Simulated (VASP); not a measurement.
Here is a VASP 6.6.1 calculation.

INCAR

```
PREC = Accurate
ENCUT = 520
EDIFF = 1E-6
ISMEAR = -1
SIGMA = 0.01
LREAL = Auto
LASPH = True
NELM = 100
ALGO = Fast
ISIF = 2
LWAVE = False
LCHARG = False
GGA = PE
NBANDS = 130
```

File KPOINTS:

```
regular mesh
0
Gamma
  3 3 3
```

The input POSCAR:

```
TeAu16S7
1.0
   -5.0205700000      5.0205700000      5.0205700000
    5.0205700000     -5.0205700000      5.0205700000
    5.0205700000      5.0205700000     -5.0205700000
Te S Au
1 7 16
Direct
    0.0000000000      0.0000000000      0.0000000000
    0.5000000000      0.5000000000      0.0000000000
    0.5000000000      0.0000000000      0.5000000000
    0.0000000000      0.5000000000      0.5000000000
    0.5242447639      0.5242447639      0.5242447639
    0.0000000000      0.0000000000      0.4757552361
    0.0000000000      0.4757552361      0.0000000000
    0.4757552361      0.0000000000      0.0000000000
    0.2756155772      0.2756155772      0.2756155772
    0.7488938295      0.7488938295      0.2406658884
    0.7488938295      0.2406658884      0.7488938295
    0.2406658884      0.7488938295      0.7488938295
    0.7593341116      0.5082279411      0.5082279411
    0.2511061705      0.0000000000      0.4917720589
    0.2511061705      0.4917720589      0.0000000000
    0.7243844228      0.0000000000      0.0000000000
    0.5082279411      0.5082279411      0.7593341116
    0.0000000000      0.0000000000      0.7243844228
    0.0000000000      0.4917720589      0.2511061705
    0.4917720589      0.0000000000      0.2511061705
    0.5082279411      0.7593341116      0.5082279411
    0.0000000000      0.2511061705      0.4917720589
    0.0000000000      0.7243844228      0.0000000000
    0.4917720589      0.2511061705      0.0000000000
```

Potentials or basis: VASP PAW PBE potentials, release 64 (Te, S, Au).

Launch:

```sh
$ cat potpaw_PBE.64/Te/POTCAR potpaw_PBE.64/S/POTCAR potpaw_PBE.64/Au/POTCAR > POTCAR
$ mpirun -np 1 vasp_std > vasp.out
```

(1) Predict the band gap on the k mesh.

(2) What does it give for the largest force?

(3) Predict the pressure.

Results:

(1) 1.38 eV, direct.

(2) 0.034 eV/Å.

(3) 25.0 GPa.

Caveat: so large a pressure means that the cell lies far from this level's equilibrium, or that cutoff or potentials fall short; spin-orbit coupling is left out, which moves the levels of the heavy elements.

The PBE single point behind this (24 atoms in its input) took 5.9 min on one MPI rank of Intel Xeon 6975P-C (Granite Rapids). The host was shared with other jobs, which can slow a run.
